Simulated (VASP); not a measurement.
Write the native input for VASP 6.6.1 that does the following.

```
Task                   : single point
Functional             : r2SCAN
Potentials or basis    : VASP PAW PBE potentials, release 64 (Ga_d, Sn_d)
Cutoff                 : 520 eV
k mesh                 : 10 × 10 × 10
Occupations            : gaussian, width 0.1 eV
Spin                   : no spin polarisation
Dipole correction      : no
Further INCAR settings : ALGO = Normal; EDIFF = 1e-07; NBANDS = 34
```

The system is Ga3Sn.

```xyz
4
Lattice="0.0000 3.4140 3.4140 3.4140 0.0000 3.4140 3.4140 3.4140 0.0000" Properties=species:S:1:pos:R:3 pbc="T T T"
Ga    1.7070    1.7070    1.7070
Ga    5.1210    5.1210    5.1210
Ga    3.4140    3.4140    3.4140
Sn    0.0000    0.0000    0.0000
```

The cell comes from a database or a generator and needn't be the stable form of this composition.


These files were run (other wordings do the same):

POSCAR

```
Ga3Sn
1.0
    0.0000000000      3.4140061036      3.4140061036
    3.4140061036      0.0000000000      3.4140061036
    3.4140061036      3.4140061036      0.0000000000
Ga Sn
3 1
Direct
    0.2500000000      0.2500000000      0.2500000000
    0.7500000000      0.7500000000      0.7500000000
    0.5000000000      0.5000000000      0.5000000000
    0.0000000000      0.0000000000      0.0000000000
```

INCAR.step1

```
SYSTEM = Ga3Sn
ALGO     = Normal         ! electronic algorithm
EDIFF    = 1E-4           ! SCF threshold, eV
ENCUT    = 520            ! plane-wave cutoff, eV
GGA      = PE             ! functional
ISMEAR   = 0              ! smearing method
LASPH    = .TRUE.         ! aspherical terms in the spheres
LCHARG   = .FALSE.        ! write CHGCAR
LREAL    = .FALSE.        ! projectors in reciprocal space
LWAVE    = .TRUE.         ! write WAVECAR
NBANDS   = 34             ! bands
NELM     = 80             ! most SCF steps
PREC     = Accurate       ! precision mode
SIGMA    = 0.1            ! smearing width, eV
```

INCAR.step2

```
SYSTEM = Ga3Sn
ALGO     = Normal         ! electronic algorithm
EDIFF    = 1E-7           ! SCF threshold, eV
ENCUT    = 520            ! plane-wave cutoff, eV
ISIF     = 2              ! what is computed and relaxed
ISMEAR   = 0              ! smearing method
ISTART   = 1            
LASPH    = .TRUE.         ! aspherical terms in the spheres
LCHARG   = .FALSE.        ! write CHGCAR
LMIXTAU  = .TRUE.       
LREAL    = .FALSE.        ! projectors in reciprocal space
LWAVE    = .FALSE.        ! write WAVECAR
METAGGA  = R2SCAN         ! meta-GGA
NBANDS   = 34             ! bands
NELM     = 80             ! most SCF steps
PREC     = Accurate       ! precision mode
SIGMA    = 0.1            ! smearing width, eV
```

KPOINTS

```
k-points
0
G
  10 10 10
  0 0 0
```

Potentials or basis: VASP PAW PBE potentials, release 64 (Ga_d, Sn_d).

Launch:

```console
$ cat potpaw_PBE.64/Ga_d/POTCAR potpaw_PBE.64/Sn_d/POTCAR > POTCAR
$ cp INCAR.step1 INCAR
$ mpirun -np 1 vasp_std > vasp.out
$ cp INCAR.step2 INCAR
$ mpirun -np 1 vasp_std > vasp.out
```

It gave:

The pressure is 2.2 GPa. The band gap on the k mesh is none (metal or under the smearing width).

Caveat: the PAW data sets were made with another functional, which shifts forces and pressure a little.

It took 5.2 min on 1 thread of Intel(R) Xeon(R) Platinum 8488C (Sapphire Rapids), with other jobs on the host, peak memory 0.28 GiB.
